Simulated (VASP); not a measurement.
# CdIn3 (Fm-3m) in VASP: single point with PBEsol

Aim: the single point of CdIn3 with PBEsol.

All numbers are computed with VASP 6.6.1; they aren't measurements. Logs are shortened: lines on timing, memory, paths and dates and some standing lists are left out, and cuts for length are marked.

**1. The cell of the first run**

The structure is cubic, space group Fm-3m (No. 225). Conventional cell: a = 7.451 Å, b = 7.451 Å, c = 7.451 Å, α = 90.00°, β = 90.00°, γ = 90.00°. Cd (site symmetry m-3m) has 14 In at 3.23 to 3.73 Å within 4.2 Å. In (site symmetry -43m) has 4 Cd at 3.23 Å and 10 In at 3.23 to 3.73 Å within 4.2 Å. In (site symmetry m-3m) has 8 In at 3.23 Å and 6 Cd at 3.73 Å within 4.2 Å.

**2. Single point, PBEsol**

INCAR reads:

```
SYSTEM = CdIn3
PREC     = Accurate       ! precision mode
ENCUT    = 520            ! plane-wave cutoff, eV
EDIFF    = 1E-7           ! SCF threshold, eV
ISMEAR   = -1             ! smearing method
SIGMA    = 0.05           ! smearing width, eV
LREAL    = .FALSE.        ! projectors in reciprocal space
LASPH    = .TRUE.         ! aspherical terms in the spheres
NELM     = 80             ! most SCF steps
ALGO     = Normal         ! electronic algorithm
ISIF     = 2              ! what is computed and relaxed
LWAVE    = .FALSE.        ! write WAVECAR
LCHARG   = .TRUE.         ! write CHGCAR
GGA      = PS             ! functional
LELF     = .TRUE.         ! ELF
LVHAR    = .TRUE.       
NBANDS   = 34             ! bands
```

KPOINTS reads:

```
Automatic mesh
0
G
  5 5 5
  0 0 0
```

POSCAR reads:

```
CdIn3
1.0
    0.0000000000      3.7255400000      3.7255400000
    3.7255400000      0.0000000000      3.7255400000
    3.7255400000      3.7255400000      0.0000000000
Cd In
1 3
Direct
    0.0000000000      0.0000000000      0.0000000000
    0.2500000000      0.2500000000      0.2500000000
    0.7500000000      0.7500000000      0.7500000000
    0.5000000000      0.5000000000      0.5000000000
```

Potentials or basis: VASP PAW PBE potentials, release 64 (Cd, In_d).

Started as:

```
cat potpaw_PBE.64/Cd/POTCAR potpaw_PBE.64/In_d/POTCAR > POTCAR
mpirun -np 1 vasp_std > vasp.out
```

OUTCAR:

```text
SYSTEM = CdIn3
   PREC = Accurate
   ENCUT = 520
   EDIFF = 1E-7
   ISMEAR = -1
   LREAL = .FALSE.
   LASPH = .TRUE.
   NELM = 80
   ISIF = 2
   GGA = PS

 ion  position               nearest neighbor table
   1  0.000  0.000  0.000-   3 3.23   3 3.23   3 3.23   2 3.23   2 3.23   2 3.23   3 3.23   2 3.23
                             4 3.73   4 3.73   4 3.73   4 3.73   4 3.73   4 3.73
   2  0.250  0.250  0.250-   1 3.23   1 3.23   1 3.23   4 3.23   4 3.23   4 3.23   4 3.23   1 3.23
                             3 3.73   3 3.73   3 3.73   3 3.73   3 3.73   3 3.73
   3  0.750  0.750  0.750-   4 3.23   4 3.23   4 3.23   1 3.23   1 3.23   1 3.23   4 3.23   1 3.23
                             2 3.73   2 3.73   2 3.73   2 3.73   2 3.73   2 3.73
   4  0.500  0.500  0.500-   2 3.23   2 3.23   2 3.23   3 3.23   3 3.23   3 3.23   3 3.23   2 3.23
                             1 3.73   1 3.73   1 3.73   1 3.73   1 3.73   1 3.73

  LATTYP: Found a face centered cubic cell.
 ALAT       =     7.4510800000

  Lattice vectors:

 A1 = (   0.0000000000,   3.7255400000,   3.7255400000)
 A2 = (   3.7255400000,   0.0000000000,   3.7255400000)
 A3 = (   3.7255400000,   3.7255400000,   0.0000000000)

Analysis of symmetry for initial positions (statically):
=====================================================================
 Subroutine PRICEL returns:
 Original cell was already a primitive cell.

 Routine SETGRP: Setting up the symmetry group for a
 face centered cubic supercell.

 Subroutine GETGRP returns: Found 48 space group operations
 (whereof 48 operations were pure point group operations)
 out of a pool of 48 trial point group operations.

The static configuration has the point symmetry O_h .

Analysis of symmetry for dynamics (positions and initial velocities):
=====================================================================
 Subroutine PRICEL returns:
 Original cell was already a primitive cell.

 Routine SETGRP: Setting up the symmetry group for a
 face centered cubic supercell.

 Subroutine GETGRP returns: Found 48 space group operations
 (whereof 48 operations were pure point group operations)
 out of a pool of 48 trial point group operations.

The dynamic configuration has the point symmetry O_h .

 Subroutine INISYM returns: Found 48 space group operations
 (whereof 48 operations are pure point group operations),
 and found     1 'primitive' translations

----------------------------------------------------------------------------------------

                                     Primitive cell

  volume of cell :     103.4184

  direct lattice vectors                    reciprocal lattice vectors
     0.000000000  3.725540000  3.725540000    -0.134208732  0.134208732  0.134208732
     3.725540000  0.000000000  3.725540000     0.134208732 -0.134208732  0.134208732
     3.725540000  3.725540000  0.000000000     0.134208732  0.134208732 -0.134208732

  length of vectors
     5.268709195  5.268709195  5.268709195     0.232456343  0.232456343  0.232456343

  position of ions in fractional coordinates (direct lattice)
     0.000000000  0.000000000  0.000000000
     0.250000000  0.250000000  0.250000000
     0.750000000  0.750000000  0.750000000
     0.500000000  0.500000000  0.500000000

  ion indices of the primitive-cell ions
   primitive index   ion index
                 1           1
                 2           2
                 3           3
                 4           4

----------------------------------------------------------------------------------------

 KPOINTS: Automatic mesh

Automatic generation of k-mesh.
 Grid dimensions read from file:
 generate k-points for:    5    5    5

 Generating k-lattice:

  Cartesian coordinates                     Fractional coordinates (reciprocal lattice)
    -0.026841746  0.026841746  0.026841746     0.200000000  0.000000000  0.000000000
     0.026841746 -0.026841746  0.026841746     0.000000000  0.200000000  0.000000000
     0.026841746  0.026841746 -0.026841746     0.000000000  0.000000000  0.200000000

  Length of vectors
     0.046491269  0.046491269  0.046491269

  Shift w.r.t. Gamma in fractional coordinates (k-lattice)
     0.000000000  0.000000000  0.000000000

 Subroutine IBZKPT returns following result:
 ===========================================

 Found     10 irreducible k-points:

 Following reciprocal coordinates:
            Coordinates               Weight
  0.000000  0.000000  0.000000      1.000000
  0.200000  0.000000  0.000000      8.000000
  0.400000  0.000000  0.000000      8.000000
  0.200000  0.200000  0.000000      6.000000
  0.400000  0.200000  0.000000     24.000000
 -0.400000  0.200000  0.000000     24.000000
 -0.200000  0.200000  0.000000     12.000000
  0.400000  0.400000  0.000000      6.000000
 -0.400000  0.400000  0.000000     12.000000
 -0.400000  0.400000  0.200000     24.000000
   k-points           NKPTS =     10   k-points in BZ     NKDIM =     10   number of bands    NBANDS=     34
   number of dos      NEDOS =    301   number of ions     NIONS =      4
   total plane-waves  NPLWV =  64000
   dimension x,y,z NGX =    40 NGY =   40 NGZ =   40
   dimension x,y,z NGXF=    80 NGYF=   80 NGZF=   80
   ions per type =               1   3
   NGX,Y,Z   is equivalent  to a cutoff of  12.62, 12.62, 12.62 a.u.
   NGXF,Y,Z  is equivalent  to a cutoff of  25.24, 25.24, 25.24 a.u.
 SYSTEM =  CdIn3
   PREC   = accura    normal or accurate (medium, high low for compatibility)
   ISTART =      0    job   : 0-new  1-cont  2-samecut
   ICHARG =      2    charge: 1-file 2-atom 10-const
   ISPIN  =      1    spin polarized calculation?
   LNONCOLLINEAR =      F non collinear calculations
   LSORBIT =      F    spin-orbit coupling
   LASPH  =      T    aspherical Exc in radial PAW
   ENCUT  =  520.0 eV  38.22 Ry    6.18 a.u.   9.80  9.80  9.80*2*pi/ulx,y,z
   NELM   =     80;   NELMIN=  2; NELMDL= -5     # of ELM steps
   EDIFF  = 0.1E-06   stopping-criterion for ELM
   LREAL  =      F    real-space projection
   EDIFFG = 0.1E-05   stopping-criterion for IOM
   NSW    =      0    number of steps for IOM
   IBRION =     -1    ionic relax: 0-MD 1-quasi-New 2-CG
   NFREE  =      0    steps in history (QN), initial steepest desc. (CG)
   ISIF   =      2    stress and relaxation
   ISYM   =      2    0-nonsym 1-usesym 2-fastsym
   POTIM  = 0.5000    time-step for ionic-motion
   TEBEG  =    0.0;   TEEND  =   0.0 temperature during run
   PSTRESS=    0.0 pullay stress
   NELECT =      51.0000    total number of electrons
   NUPDOWN=      -1.0000    fix difference up-down
   EMIN   =  10.00;   EMAX   =-10.00  energy-range for DOS
   EFERMI =   0.00;   METHOD = LEGACY
   ISMEAR =    -1;   SIGMA  =   0.05  broadening in eV -4-tet -1-fermi 0-gaus
   EFERMI_NEDOS =   21; number of points for ismear=-14 and -15
   IALGO  =     38    algorithm
   IMIX   =      4    mixing-type and parameters
     AMIX     =   0.40;   BMIX     =  1.00
     AMIX_MAG =   1.60;   BMIX_MAG =  1.00
  volume/ion in A,a.u.               =      25.85       174.48
  Fermi-wavevector in a.u.,A,eV,Ry     =   1.293398  2.444169 22.760907  1.672879
  Thomas-Fermi vector in A             =   2.425046
   LORBIT       =      0    0 simple, 1 ext, 2 COOP (PROOUT), +10 PAW based schemes
   GGA     = PS    functional components
   LHFCALC =     F    Hartree Fock is set to
   AEXX    =    0.0000 exact exchange contribution
   IVDW    =     0    specifies the selected vdW correction
   LEPSILON=     F    determine dielectric tensor
   LRPA    =     F    only Hartree local field effects (RPA)
 non-spin polarized calculation
  energy-cutoff  :      520.00
  volume of cell :      103.42
 maximum number of plane-waves:      2812
   NGX = 19   NGY = 19   NGZ = 19

 number of electron      51.0000008 magnetization

 Free energy of the ion-electron system (eV)
  ---------------------------------------------------
  ext. energy  EPLUGINS =         0.00000000
  ---------------------------------------------------
  free energy    TOTEN  =        -9.75245559 eV

  energy without entropy =       -9.71417123  energy(sigma->0) =       -9.73331341

 E-fermi :   6.0583     XC(G=0): -10.4246

 val. band max:        5.9211769147   @ k =   0.2000   0.0000   0.0000
 cond. band min:       6.0650345467   @ k =   0.4000   0.0000   0.0000
 fundamental gap:      0.1438576321
 Fermi energy:         6.0583460250

 k-point     1 :       0.0000    0.0000    0.0000
  band No.  band energies     occupation
      1      -8.6039      2.00000
      2      -8.6039      2.00000
      3      -8.5761      2.00000
      4      -8.5761      2.00000
      5      -8.5761      2.00000
      6      -8.4438      2.00000
[... 26 lines left out ...]
     33       8.1994      0.00000
     34      11.8201      0.00000

 k-point     2 :       0.2000    0.0000    0.0000
  band No.  band energies     occupation
      1      -8.5956      2.00000
      2      -8.5956      2.00000
      3      -8.5930      2.00000
      4      -8.5771      2.00000
      5      -8.5771      2.00000
      6      -8.4249      2.00000
[... 26 lines left out ...]
     33      10.9144      0.00000
     34      13.0878      0.00000

 k-point     3 :       0.4000    0.0000    0.0000
  band No.  band energies     occupation
      1      -8.6200      2.00000
      2      -8.6200      2.00000
      3      -8.5864      2.00000
      4      -8.5222      2.00000
      5      -8.5222      2.00000
      6      -8.3973      2.00000
[... 26 lines left out ...]
     33      13.0708      0.00000
     34      13.0708      0.00000
[... 186 lines left out ...]
 k-point     9 :      -0.4000    0.4000    0.0000
  band No.  band energies     occupation
      1      -8.6344      2.00000
      2      -8.6224      2.00000
      3      -8.5851      2.00000
      4      -8.5499      2.00000
      5      -8.4679      2.00000
      6      -8.4364      2.00000
[... 26 lines left out ...]
     33      13.0393      0.00000
     34      13.7667      0.00000

 k-point    10 :      -0.4000    0.4000    0.2000
  band No.  band energies     occupation
      1      -8.6265      2.00000
      2      -8.6198      2.00000
      3      -8.5919      2.00000
      4      -8.5347      2.00000
      5      -8.4967      2.00000
      6      -8.4206      2.00000
[... 26 lines left out ...]
     33      12.7634      0.00000
     34      13.9374      0.00000

------------------------ aborting loop because EDIFF is reached ----------------------------------------

  FORCE on cell =-STRESS in cart. coord.  units (eV):
  Direction    XX          YY          ZZ          XY          YZ          ZX
  --------------------------------------------------------------------------------------
  -------------------------------------------------------------------------------------
  Total       -0.9647126     -0.9647126     -0.9647126      0.0000000      0.0000000      0.0000000
  in kB      -14.9455135    -14.9455135    -14.9455135      0.0000000      0.0000000      0.0000000
  external PRESSURE =     -14.9455135 kB  Pullay stress =       0.0000000 kB

 VOLUME and BASIS-vectors are now :
 -----------------------------------------------------------------------------
  energy-cutoff  :      520.00
  volume of cell :      103.42
      direct lattice vectors                 reciprocal lattice vectors
     0.000000000  3.725540000  3.725540000    -0.134208732  0.134208732  0.134208732
     3.725540000  0.000000000  3.725540000     0.134208732 -0.134208732  0.134208732
     3.725540000  3.725540000  0.000000000     0.134208732  0.134208732 -0.134208732

 POSITION                                       TOTAL-FORCE (eV/Angst)
 -----------------------------------------------------------------------------------
      0.00000      0.00000      0.00000        -0.000000      0.000000      0.000000
      1.86277      1.86277      1.86277         0.000000      0.000000      0.000000
      5.58831      5.58831      5.58831        -0.000000     -0.000000     -0.000000
      3.72554      3.72554      3.72554        -0.000000      0.000000      0.000000
 -----------------------------------------------------------------------------------
    total drift:                               -0.000000      0.000000      0.000000

  FREE ENERGIE OF THE ION-ELECTRON SYSTEM (eV)
  ---------------------------------------------------
  free  energy   TOTEN  =        -9.7524555938 eV

  energy  without entropy=       -9.7141712297  energy(sigma->0) =       -9.73331341
```

It took 48 s on 1 thread of AMD EPYC 7R43 (Zen 3), shared host; peak memory 0.21 GiB.

What came out:

```
Free energy : -9.7525 eV
Pressure    : -1.5 GPa
```

Caveat: the PAW data sets were made with another functional, which shifts forces and pressure a little; spin-orbit coupling is left out, which moves the levels of the heavy elements.
